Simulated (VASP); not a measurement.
# RbVF3 (Pm-3m) in VASP: a series of runs, part 2 of 2

VASP 6.6.1. The steps go on from the part before.

### Step 3. Single point, PBEsol+U, non-collinear spin, twin_end start, spin-orbit coupling

The input, INCAR:

```
PREC     = Accurate       # precision mode
ENCUT    = 520            # plane-wave cutoff, eV
EDIFF    = 1E-6           # SCF threshold, eV
ISMEAR   = 0              # smearing method
SIGMA    = 0.05           # smearing width, eV
LREAL    = False          # projectors in reciprocal space
LASPH    = True           # aspherical terms in the spheres
NELM     = 150            # most SCF steps
ALGO     = Normal         # electronic algorithm
ISIF     = 2              # what is computed and relaxed
LWAVE    = False          # write WAVECAR
LCHARG   = True           # write CHGCAR
MAGMOM   = 0.01 0 0 2.66 0.02 0.01 0.23 0 0 0.23 0 0 0.23 0 0 # initial moments
LORBIT   = 11             # projections on sites
LSORBIT  = True           # spin-orbit coupling
GGA_COMPAT= False        
LORBMOM  = True         
LMAXMIX  = 4              # l up to which the mixer works
LDAU     = True           # DFT+U
LDAUTYPE = 1            
LDAUL    = -1 2 -1        # shell
LDAUU    = 0 4 0          # U, eV
LDAUJ    = 0 0.7 0      
LDAUPRINT= 1            
GGA      = PS             # functional
LVHAR    = True         
NBANDS   = 58             # bands
```

The input, KPOINTS:

```
regular mesh
0
Gamma
  5 5 5
```

The input, POSCAR:

```
RbVF3
1.0
    4.1819996800      0.0000000000      0.0000000000
    0.0000000000      4.1819996800      0.0000000000
    0.0000000000      0.0000000000      4.1819996800
Rb V F
1 1 3
Direct
    0.0000000000      0.0000000000      0.0000000000
    0.5000000000      0.5000000000      0.5000000000
    0.5000000000      0.5000000000      0.0000000000
    0.0000000000      0.5000000000      0.5000000000
    0.5000000000      0.0000000000      0.5000000000
```

Potentials or basis: VASP PAW PBE potentials, release 64 (Rb_sv, V_sv, F).

The run is started by

```sh
$ cat potpaw_PBE.64/Rb_sv/POTCAR potpaw_PBE.64/V_sv/POTCAR potpaw_PBE.64/F/POTCAR > POTCAR
$ mpirun -np 1 vasp_ncl > vasp.out
```

OUTCAR:

```text
PREC = Accurate
   ENCUT = 520
   EDIFF = 1E-6
   ISMEAR = 0
   LREAL = False
   LASPH = True
   NELM = 150
   ISIF = 2
   LORBIT = 11
   LSORBIT = True
   GGA = PS

 ion  position               nearest neighbor table
   1  0.000  0.000  0.000-   3 2.96   4 2.96   5 2.96   4 2.96   5 2.96   3 2.96   4 2.96   4 2.96
                             3 2.96   5 2.96   5 2.96   3 2.96   2 3.62   2 3.62   2 3.62   2 3.62
   2  0.500  0.500  0.500-   3 2.09   4 2.09   5 2.09   3 2.09   5 2.09   4 2.09   1 3.62   1 3.62
                             1 3.62   1 3.62   1 3.62   1 3.62   1 3.62   1 3.62
   3  0.500  0.500  0.000-   2 2.09   2 2.09   1 2.96   1 2.96   1 2.96   1 2.96
   4  0.000  0.500  0.500-   2 2.09   2 2.09   1 2.96   1 2.96   1 2.96   1 2.96
   5  0.500  0.000  0.500-   2 2.09   2 2.09   1 2.96   1 2.96   1 2.96   1 2.96

  LATTYP: Found a simple cubic cell.
 ALAT       =     4.1819996800

  Lattice vectors:

 A1 = (   4.1819996800,   0.0000000000,   0.0000000000)
 A2 = (   0.0000000000,   4.1819996800,   0.0000000000)
 A3 = (   0.0000000000,   0.0000000000,   4.1819996800)

Analysis of symmetry for initial positions (statically):
=====================================================================
 Subroutine PRICEL returns:
 Original cell was already a primitive cell.

 Routine SETGRP: Setting up the symmetry group for a
 simple cubic supercell.

 Subroutine GETGRP returns: Found 48 space group operations
 (whereof 48 operations were pure point group operations)
 out of a pool of 48 trial point group operations.

The static configuration has the point symmetry O_h .

Analysis of symmetry for dynamics (positions and initial velocities):
=====================================================================
 Subroutine PRICEL returns:
 Original cell was already a primitive cell.

 Routine SETGRP: Setting up the symmetry group for a
 simple cubic supercell.

 Subroutine GETGRP returns: Found 48 space group operations
 (whereof 48 operations were pure point group operations)
 out of a pool of 48 trial point group operations.

The dynamic configuration has the point symmetry O_h .

Analysis of structural, dynamic, and magnetic symmetry:
=====================================================================
 Subroutine PRICEL returns:
 Original cell was already a primitive cell.

 Routine SETGRP: Setting up the symmetry group for a
 simple cubic supercell.

 Subroutine GETGRP returns: Found  2 space group operations
 (whereof  2 operations were pure point group operations)
 out of a pool of 48 trial point group operations.

The overall configuration has the point symmetry S_2 .

 Subroutine INISYM returns: Found  2 space group operations
 (whereof  2 operations are pure point group operations),
 and found     1 'primitive' translations

----------------------------------------------------------------------------------------

                                     Primitive cell

  volume of cell :      73.1395

  direct lattice vectors                    reciprocal lattice vectors
     4.181999680  0.000000000  0.000000000     0.239120057  0.000000000  0.000000000
     0.000000000  4.181999680  0.000000000     0.000000000  0.239120057  0.000000000
     0.000000000  0.000000000  4.181999680     0.000000000  0.000000000  0.239120057
[... 1606 lines left out ...]
  energy-cutoff  :      520.00
  volume of cell :       73.14
      direct lattice vectors                 reciprocal lattice vectors
     4.181999680  0.000000000  0.000000000     0.239120057  0.000000000  0.000000000
     0.000000000  4.181999680  0.000000000     0.000000000  0.239120057  0.000000000
     0.000000000  0.000000000  4.181999680     0.000000000  0.000000000  0.239120057

 POSITION                                       TOTAL-FORCE (eV/Angst)
 -----------------------------------------------------------------------------------
      0.00000      0.00000      0.00000         0.000000      0.000000      0.000000
      2.09100      2.09100      2.09100         0.000000      0.000000      0.000000
      2.09100      2.09100      0.00000         0.000000      0.000000      0.000000
      0.00000      2.09100      2.09100         0.000000      0.000000      0.000000
      2.09100      0.00000      2.09100         0.000000      0.000000      0.000000
 -----------------------------------------------------------------------------------
    total drift:                                0.000000     -0.000000     -0.000000

  FREE ENERGIE OF THE ION-ELECTRON SYSTEM (eV)
  ---------------------------------------------------
  free  energy   TOTEN  =       -28.6936674643 eV

  energy  without entropy=      -28.6936674643  energy(sigma->0) =      -28.69366746

 orbital moment (x)

 # of ion     p       d       tot
 ----------------------------------------
  1         0.000   0.000   0.000
  2        -0.000  -0.048  -0.049
  3         0.001   0.000   0.001
  4         0.000   0.000   0.000
  5         0.001   0.000   0.001
 ----------------------------------------
            0.001  -0.048  -0.047

 orbital moment (y)

 # of ion     p       d       tot
 ----------------------------------------
  1         0.000   0.000   0.000
  2        -0.000  -0.000  -0.000
  3         0.000   0.000   0.000
  4         0.000   0.000   0.000
  5         0.000   0.000   0.000
 ----------------------------------------
            0.000  -0.000  -0.000

 orbital moment (z)

 # of ion     p       d       tot
 ----------------------------------------
  1         0.000   0.000   0.000
  2        -0.000  -0.000  -0.000
  3         0.000   0.000   0.000
  4         0.000   0.000   0.000
  5         0.000   0.000   0.000
 ----------------------------------------
            0.000  -0.000  -0.000

 Spin-Orbit-Coupling matrix elements

 Ion:    1  E_soc:     -0.0522911
 l=   1
     0.0000000    -0.0087117    -0.0087137
    -0.0087117     0.0000000    -0.0087137
    -0.0087137    -0.0087137     0.0000000
 l=   2
     0.0000000    -0.0000005     0.0000000    -0.0000004    -0.0000017
    -0.0000005     0.0000000    -0.0000012    -0.0000005    -0.0000004
     0.0000000    -0.0000012     0.0000000    -0.0000013     0.0000000
    -0.0000004    -0.0000005    -0.0000013     0.0000000    -0.0000004
    -0.0000017    -0.0000004     0.0000000    -0.0000004     0.0000000
 l=   3
     0.0000000     0.0000000     0.0000000     0.0000000     0.0000000     0.0000000     0.0000000
     0.0000000     0.0000000     0.0000000     0.0000000     0.0000000     0.0000000     0.0000000
     0.0000000     0.0000000     0.0000000     0.0000000     0.0000000     0.0000000     0.0000000
     0.0000000     0.0000000     0.0000000     0.0000000     0.0000000     0.0000000     0.0000000
[... 69 lines left out ...]
 l=   2
     0.0000000     0.0000000     0.0000000     0.0000000     0.0000000
     0.0000000     0.0000000     0.0000000     0.0000000     0.0000000
     0.0000000     0.0000000     0.0000000     0.0000000     0.0000000
     0.0000000     0.0000000     0.0000000     0.0000000     0.0000000
     0.0000000     0.0000000     0.0000000     0.0000000     0.0000000
 l=   3
     0.0000000     0.0000000     0.0000000     0.0000000     0.0000000     0.0000000     0.0000000
     0.0000000     0.0000000     0.0000000     0.0000000     0.0000000     0.0000000     0.0000000
     0.0000000     0.0000000     0.0000000     0.0000000     0.0000000     0.0000000     0.0000000
     0.0000000     0.0000000     0.0000000     0.0000000     0.0000000     0.0000000     0.0000000
     0.0000000     0.0000000     0.0000000     0.0000000     0.0000000     0.0000000     0.0000000
     0.0000000     0.0000000     0.0000000     0.0000000     0.0000000     0.0000000     0.0000000
     0.0000000     0.0000000     0.0000000     0.0000000     0.0000000     0.0000000     0.0000000

 total charge

# of ion       s       p       d       tot
------------------------------------------
    1        1.936   5.359   0.026   7.320
    2        2.133   6.114   3.107  11.354
    3        1.727   4.372   0.000   6.099
    4        1.727   4.372   0.000   6.099
    5        1.727   4.372   0.000   6.099
--------------------------------------------------
tot          9.250  24.588   3.133  36.971

 magnetization (x)

# of ion       s       p       d       tot
------------------------------------------
    1       -0.000   0.000   0.001   0.001
    2        0.012   0.012   2.693   2.717
    3       -0.001   0.017   0.000   0.016
    4       -0.001   0.017   0.000   0.016
    5       -0.001   0.017   0.000   0.016
--------------------------------------------------
tot          0.010   0.063   2.694   2.767

 magnetization (y)

# of ion       s       p       d       tot
------------------------------------------
    1       -0.000   0.000   0.000   0.000
    2        0.000   0.000   0.021   0.021
    3       -0.000   0.000   0.000   0.000
    4       -0.000   0.000   0.000   0.000
    5       -0.000   0.000   0.000   0.000
--------------------------------------------------
tot          0.000   0.000   0.021   0.022

 magnetization (z)

# of ion       s       p       d       tot
------------------------------------------
    1       -0.000   0.000   0.000   0.000
    2        0.000   0.000   0.010   0.010
    3       -0.000   0.000   0.000   0.000
    4       -0.000   0.000   0.000   0.000
    5       -0.000   0.000   0.000   0.000
--------------------------------------------------
tot          0.000   0.000   0.010   0.011
```

It took 4.5 min on 1 thread of Intel Xeon 6975P-C (Granite Rapids), shared host; peak memory 0.56 GiB.

Results:

| Item | Value |
| --- | --- |
| Free energy | -28.6937 eV |
| Pressure | 0.8 GPa |
| Net moment | 3.00 μB per cell |
| Valence electrons inside the program's atomic spheres | Rb 7.32; V 11.35; F 6.10 |

Moments on the atoms (μB; x, y, z):
```
Rb  0.00 0.00 0.00
V   2.72 0.02 0.01
F   0.02 0.00 0.00
F   0.02 0.00 0.00
F   0.02 0.00 0.00
```

Caveat: the PAW data sets were made with another functional, which shifts forces and pressure a little. The state reached can hang on the start; a lower one may exist.
